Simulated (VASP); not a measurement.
# GaGeTe: how numerical settings change the zone-centre modes, part 2 of 2

How far do the zone-centre frequencies of GaGeTe depend on the numerical settings? The starting structure is a computed structure from the Materials Project.

VASP 6.6.1.

Results so far: reference A1g (3) 285.2 cm⁻¹.

### 3. Modes with a 4×4×4 mesh

Level of this step: LDA; plane waves and PAW (Te, Ge_d, Ga_d) (VASP).

Against step 2 the input has a 4×4×4 mesh.

File INCAR:

```
SYSTEM = GaGeTe
PREC = Accurate
ENCUT = 450
EDIFF = 1E-08
NELM = 100
ISMEAR = 0
SIGMA = 0.03
LREAL = .FALSE.
ALGO = Normal
GGA = CA
NBANDS = 40
LORBIT = 11
LWAVE = .FALSE.
LCHARG = .FALSE.
KPAR = 8
IBRION = 6
NFREE = 2
POTIM = 0.015
NSW = 1
ISIF = 2
```

File POSCAR:

```
GaGeTe
1.0
   -4.0209755328      0.0000000000      0.0000000000
    2.0104877665     -3.4822669595      0.0000000000
    2.0104877665      1.1607556532     11.3429934944
Te Ge Ga
2 2 2
Direct
    0.7617627750      0.8808813875      0.6426441626
    0.2382372250      0.1191186125      0.3573558374
    0.3563519388      0.6781759694      0.0345279084
    0.6436480612      0.3218240306      0.9654720916
    0.4977986435      0.7488993217      0.2466979652
    0.5022013565      0.2511006783      0.7533020348
```

File KPOINTS:

```
Automatic mesh
0
Gamma
4 4 4
0 0 0
```

Potentials, in the order of the species: Te, Ge_d and Ga_d (LDA family, release 64).

Run with:

```bash
$ mpirun -np 8 vasp_std
```

The log of the run:

```text
[banner, memory and clock lines left out]
running    8 mpi-ranks, on    1 nodes
[...]
[... a notice as in an earlier step ...]

 LDA part: xc-table for (Slater(with rela. corr.)+CA(PZ))
 , standard interpolation
 POSCAR, INCAR and KPOINTS ok, starting setup
[...]
entering main loop
       N       E                     dE             d eps       ncg     rms          rms(c)
DAV:   1     0.613294787248E+03    0.61329E+03   -0.29070E+04  1176   0.287E+03
DAV:   2     0.921258074928E+02   -0.52117E+03   -0.50151E+03  1064   0.827E+02
DAV:   3    -0.195577043667E+02   -0.11168E+03   -0.10968E+03  1240   0.207E+02
DAV:   4    -0.264722611775E+02   -0.69146E+01   -0.68882E+01  1240   0.606E+01
[...]
DAV:  15    -0.261527079763E+02   -0.19511E-06   -0.27557E-06  1384   0.114E-02    0.192E-03
DAV:  16    -0.261527079932E+02   -0.16909E-07   -0.27308E-07  1136   0.277E-03    0.860E-04
DAV:  17    -0.261527079889E+02    0.43037E-08   -0.43549E-08  1096   0.103E-03
   1 F= -.26152708E+02 E0= -.26152315E+02  d E =-.785498E-03
[... from here on, the cycles between the ionic steps are left out ...]
   2 F= -.26152060E+02 E0= -.26151667E+02  d E =-.785699E-03
   3 F= -.26152061E+02 E0= -.26151668E+02  d E =-.785665E-03
   4 F= -.26152419E+02 E0= -.26152035E+02  d E =-.768481E-03
   5 F= -.26151549E+02 E0= -.26151152E+02  d E =-.794852E-03
   6 F= -.26151485E+02 E0= -.26151093E+02  d E =-.784735E-03
   7 F= -.26151487E+02 E0= -.26151094E+02  d E =-.784670E-03
   8 F= -.26150750E+02 E0= -.26150432E+02  d E =-.635283E-03
   9 F= -.26152554E+02 E0= -.26152318E+02  d E =-.472236E-03
  10 F= -.26152088E+02 E0= -.26151696E+02  d E =-.785262E-03
  11 F= -.26152081E+02 E0= -.26151688E+02  d E =-.785261E-03
  12 F= -.26151406E+02 E0= -.26150977E+02  d E =-.857259E-03
  13 F= -.26151130E+02 E0= -.26150805E+02  d E =-.649718E-03
 Finite differences progress:
  Degree of freedom:   6/  6
  Displacement:        2/  2
  Total:              12/ 12
```

Elapsed: 3.7 min, on 8 MPI ranks of Intel Xeon Platinum 8259CL at 2.50GHz (Skylake/Cascade Lake), shared host; peak memory 3.4 GiB; 28 min of CPU time.

Parts of OUTCAR (step 3):

```text
  Total        0.6938980      0.6938980     -0.4269060     -0.0000000     -0.0000000     -0.0000000
  in kB        6.9997909      6.9997909     -4.3064724     -0.0000000     -0.0000000     -0.0000000
  external PRESSURE =       3.2310365 kB  Pullay stress =       0.0000000 kB

 POSITION                                       TOTAL-FORCE (eV/Angst)
 -----------------------------------------------------------------------------------
      0.00000     -2.32151      7.28951         0.000000      0.000000      0.029266
     -0.00000     -0.00000      4.05348        -0.000000     -0.000000     -0.122589
      0.00000     -2.32151      0.39165        -0.000000     -0.000000     -0.153879
     -0.00000     -0.00000     10.95134         0.000000      0.000000      0.045447
     -0.00000     -2.32151      2.78329         0.000000      0.000000      0.204451
      0.00000     -0.00000      8.54470        -0.000000     -0.000000     -0.002697
 -----------------------------------------------------------------------------------
    total drift:                                0.000055      0.000032      0.000326

  FREE ENERGIE OF THE ION-ELECTRON SYSTEM (eV)
  ---------------------------------------------------
  free  energy   TOTEN  =       -26.1511295591 eV

  energy  without entropy=      -26.1504798407  energy(sigma->0) =      -26.15080470

[... 1 part as in an earlier step ...]

[... 2 further parts left out ...]
[key lines of the parts left out:]
E-fermi :   5.2254
```

The last energy, forces and stress in OUTCAR belong to the last displaced cell, not to that of POSCAR.

With a 4×4×4 mesh the compared modes are at the top Eg (2) 281.9, A2u (2) 269.4 cm⁻¹, at the bottom Eu 52.4, Eg (1) 38.5 cm⁻¹, with 4 more of the listed ones between; the largest shift among the levels compared is -17.7 cm⁻¹, in A1g (3), from the reference.

### 4. Modes with a cutoff of 310 eV

Against step 2 the input has ENCUT = 310.

Edit INCAR of step 3 so:

```diff
@@ -2,3 +2,3 @@
 PREC = Accurate
-ENCUT = 450
+ENCUT = 310
 EDIFF = 1E-08
```

POSCAR is that of step 3.

File KPOINTS:

```
Automatic mesh
0
Gamma
6 6 6
0 0 0
```

Run with:

```bash
$ mpirun -np 8 vasp_std
```

The log of the run:

```text
[... set-up lines as in an earlier step ...]
 entering main loop
       N       E                     dE             d eps       ncg     rms          rms(c)
DAV:   1     0.522875609872E+03    0.52288E+03   -0.24378E+04  3024   0.234E+03
DAV:   2     0.688803628577E+02   -0.45400E+03   -0.43672E+03  2600   0.669E+02
DAV:   3    -0.218566740063E+02   -0.90737E+02   -0.89370E+02  2968   0.179E+02
DAV:   4    -0.267483519728E+02   -0.48917E+01   -0.48768E+01  3080   0.497E+01
[...]
DAV:  17    -0.263837539397E+02    0.12516E-06   -0.27638E-07  3144   0.517E-03    0.399E-03
DAV:  18    -0.263837539218E+02    0.17939E-07   -0.15268E-07  3240   0.292E-03    0.136E-03
DAV:  19    -0.263837539183E+02    0.34543E-08   -0.15810E-08  2208   0.927E-04
   1 F= -.26383754E+02 E0= -.26383648E+02  d E =-.211268E-03
[... from here on, the cycles between the ionic steps are left out ...]
   2 F= -.26383110E+02 E0= -.26383004E+02  d E =-.211324E-03
   3 F= -.26383111E+02 E0= -.26383006E+02  d E =-.211316E-03
   4 F= -.26382978E+02 E0= -.26382875E+02  d E =-.206994E-03
   5 F= -.26383035E+02 E0= -.26382929E+02  d E =-.213003E-03
   6 F= -.26382547E+02 E0= -.26382441E+02  d E =-.212497E-03
   7 F= -.26382556E+02 E0= -.26382450E+02  d E =-.212508E-03
   8 F= -.26382443E+02 E0= -.26382350E+02  d E =-.186097E-03
   9 F= -.26382467E+02 E0= -.26382428E+02  d E =-.769505E-04
  10 F= -.26383131E+02 E0= -.26383025E+02  d E =-.211173E-03
  11 F= -.26383127E+02 E0= -.26383021E+02  d E =-.211181E-03
  12 F= -.26382239E+02 E0= -.26382121E+02  d E =-.235531E-03
  13 F= -.26382247E+02 E0= -.26382158E+02  d E =-.177726E-03
 Finite differences progress:
  Degree of freedom:   6/  6
  Displacement:        2/  2
  Total:              12/ 12
```

Wall time 4.2 min (8 MPI ranks); peak memory 4.5 GiB.

From OUTCAR (step 4):

```text
  Total       -0.1965585     -0.1965585      0.0333952      0.0000000      0.0000000      0.0000000
  in kB       -1.9828111     -1.9828111      0.3368785      0.0000000      0.0000000      0.0000000
  external PRESSURE =      -1.2095812 kB  Pullay stress =       0.0000000 kB

 POSITION                                       TOTAL-FORCE (eV/Angst)
 -----------------------------------------------------------------------------------
      0.00000     -2.32151      7.28951        -0.000000     -0.000000     -0.001782
     -0.00000     -0.00000      4.05348        -0.000000     -0.000000     -0.092232
      0.00000     -2.32151      0.39165        -0.000000     -0.000000     -0.100672
     -0.00000     -0.00000     10.95134        -0.000000     -0.000000     -0.010443
     -0.00000     -2.32151      2.78329         0.000000      0.000000      0.203576
      0.00000     -0.00000      8.54470         0.000000      0.000000      0.001554
 -----------------------------------------------------------------------------------
    total drift:                               -0.000019     -0.000011      0.001286

  FREE ENERGIE OF THE ION-ELECTRON SYSTEM (eV)
  ---------------------------------------------------
  free  energy   TOTEN  =       -26.3822465771 eV

  energy  without entropy=      -26.3820688509  energy(sigma->0) =      -26.38215771

[... 1 part as in an earlier step ...]

[... 2 further parts left out ...]
[key lines of the parts left out:]
E-fermi :   5.2140
```

With a cutoff of 310 eV the compared modes are at the top A1g (3) 285.7, Eg (2) 279.4 cm⁻¹, at the bottom Eu 55.5, Eg (1) 41.6 cm⁻¹, with 4 more of the listed ones between; the largest shift among the levels compared is +2.0 cm⁻¹, in Eu, from the reference.

### 5. Modes with an 8×8×8 mesh

Against step 2 the input has an 8×8×8 mesh.

Edit INCAR of step 4 so:

```diff
@@ -2,3 +2,3 @@
 PREC = Accurate
-ENCUT = 310
+ENCUT = 450
 EDIFF = 1E-08
```

POSCAR is that of step 4.

File KPOINTS:

```
Automatic mesh
0
Gamma
8 8 8
0 0 0
```

Run with:

```bash
$ mpirun -np 8 vasp_std
```

The log of the run:

```text
[... set-up lines as in an earlier step ...]
 entering main loop
       N       E                     dE             d eps       ncg     rms          rms(c)
DAV:   1     0.589914515777E+03    0.58991E+03   -0.29360E+04  6080   0.285E+03
DAV:   2     0.847118507221E+02   -0.50520E+03   -0.48771E+03  5320   0.790E+02
DAV:   3    -0.204344327830E+02   -0.10515E+03   -0.10321E+03  6072   0.202E+02
DAV:   4    -0.267161884606E+02   -0.62818E+01   -0.62604E+01  6248   0.580E+01
[...]
DAV:  17    -0.264088239298E+02    0.13029E-06   -0.84921E-07  6976   0.761E-03    0.424E-03
DAV:  18    -0.264088239324E+02   -0.25248E-08   -0.10442E-07  5912   0.282E-03    0.384E-04
DAV:  19    -0.264088239329E+02   -0.52205E-09   -0.88721E-09  3720   0.627E-04
   1 F= -.26408824E+02 E0= -.26408778E+02  d E =-.908946E-04
[... from here on, the cycles between the ionic steps are left out ...]
   2 F= -.26408179E+02 E0= -.26408133E+02  d E =-.912176E-04
   3 F= -.26408179E+02 E0= -.26408134E+02  d E =-.912135E-04
   4 F= -.26407963E+02 E0= -.26407918E+02  d E =-.896699E-04
   5 F= -.26408184E+02 E0= -.26408139E+02  d E =-.909991E-04
   6 F= -.26407631E+02 E0= -.26407585E+02  d E =-.914848E-04
   7 F= -.26407633E+02 E0= -.26407587E+02  d E =-.914932E-04
   8 F= -.26407701E+02 E0= -.26407657E+02  d E =-.883433E-04
   9 F= -.26407247E+02 E0= -.26407233E+02  d E =-.265973E-04
  10 F= -.26408211E+02 E0= -.26408166E+02  d E =-.912436E-04
  11 F= -.26408204E+02 E0= -.26408158E+02  d E =-.912489E-04
  12 F= -.26407228E+02 E0= -.26407174E+02  d E =-.108270E-03
  13 F= -.26407390E+02 E0= -.26407354E+02  d E =-.737792E-04
 Finite differences progress:
  Degree of freedom:   6/  6
  Displacement:        2/  2
  Total:              12/ 12
```

Wall time 17 min (8 MPI ranks); peak memory 14 GiB.

Parts of OUTCAR (step 5):

```text
  Total       -0.2536406     -0.2536406      0.2389389      0.0000000      0.0000000      0.0000000
  in kB       -2.5586339     -2.5586339      2.4103282      0.0000000      0.0000000      0.0000000
  external PRESSURE =      -0.9023132 kB  Pullay stress =       0.0000000 kB

 POSITION                                       TOTAL-FORCE (eV/Angst)
 -----------------------------------------------------------------------------------
      0.00000     -2.32151      7.28951        -0.000000     -0.000000     -0.007075
     -0.00000     -0.00000      4.05348        -0.000000     -0.000000     -0.086599
      0.00000     -2.32151      0.39165        -0.000000     -0.000000     -0.085969
     -0.00000     -0.00000     10.95134        -0.000000     -0.000000     -0.025426
     -0.00000     -2.32151      2.78329         0.000000      0.000000      0.199113
      0.00000     -0.00000      8.54470         0.000000      0.000000      0.005957
 -----------------------------------------------------------------------------------
    total drift:                                0.000055      0.000032      0.000243

  FREE ENERGIE OF THE ION-ELECTRON SYSTEM (eV)
  ---------------------------------------------------
  free  energy   TOTEN  =       -26.4073904567 eV

  energy  without entropy=      -26.4073166775  energy(sigma->0) =      -26.40735357

[... 1 part as in an earlier step ...]

[... 2 further parts left out ...]
[key lines of the parts left out:]
E-fermi :   5.2114
```

With an 8×8×8 mesh the compared modes are at the top A1g (3) 290.0, Eg (2) 278.2 cm⁻¹, at the bottom Eu 53.6, Eg (1) 40.3 cm⁻¹, with 4 more of the listed ones between; the largest shift among the levels compared is +4.8 cm⁻¹, in A1g (3), from the reference.

### 6. All runs side by side

```csv
run,A1g (3),Eg (2),A2u (2),A1g (2),A2u (1),A1g (1),Eu,Eg (1),core minutes
reference,285.2,279.0,271.7,197.8,140.8,77.2,53.5,40.0,59.6
a 4×4×4 mesh,267.5,281.9,269.4,181.2,137.2,69.8,52.4,38.5,29.9
a cutoff of 310 eV,285.7,279.4,272.2,198.5,141.3,77.7,55.5,41.6,33.3
an 8×8×8 mesh,290.0,278.2,272.1,201.9,141.5,78.6,53.6,40.3,136.0
```

Modes are in cm⁻¹, degenerate ones as one, matched between runs by symmetry and order. A number in brackets counts the listed modes of one symmetry from the lowest. The symmetry labels come from an automatic analysis and can be wrong where levels nearly coincide. Levels within 1 cm⁻¹ of another in the first run are left out, since their labels are uncertain. Core minutes are wall time times ranks of the run shown, on a shared host.

### 7. Summary of results

| Quantity | Value |
| --- | --- |
| A1g (3), reference | 285.2 cm⁻¹ |
| Eg (1), reference | 40.0 cm⁻¹ |
| A1g (3), a 4×4×4 mesh | 267.5 cm⁻¹ |
| Eg (1), a 4×4×4 mesh | 38.5 cm⁻¹ |
| A1g (3), a cutoff of 310 eV | 285.7 cm⁻¹ |
| Eg (1), a cutoff of 310 eV | 41.6 cm⁻¹ |
| A1g (3), an 8×8×8 mesh | 290.0 cm⁻¹ |
| Eg (1), an 8×8×8 mesh | 40.3 cm⁻¹ |

The largest change comes with a 4×4×4 mesh: -17.7 cm⁻¹ in A1g (3). On finer settings the modes change by up to +4.8 cm⁻¹ in A1g (3) with an 8×8×8 mesh. These runs have no gap; if the crystal is a semiconductor, they miss the splitting of its polar modes and hang more on mesh and smearing. Other changes move the modes by more: -17.7 cm⁻¹ in A1g (3) with a 4×4×4 mesh. Further runs on this material are not shown.

[Lines on the potential files, build, host, timing and source positions are cut from VASP's logs without a mark.]

[Logs are printed without paths, hosts, clocks, repeated set-up lines and the standing remarks that a program may print on its own settings, such as how far it seeks lower states.]

[Hosts, paths, dates, database ids (printed as entryN), source tags and the programs' standing remarks are cut or masked in the printed files.]
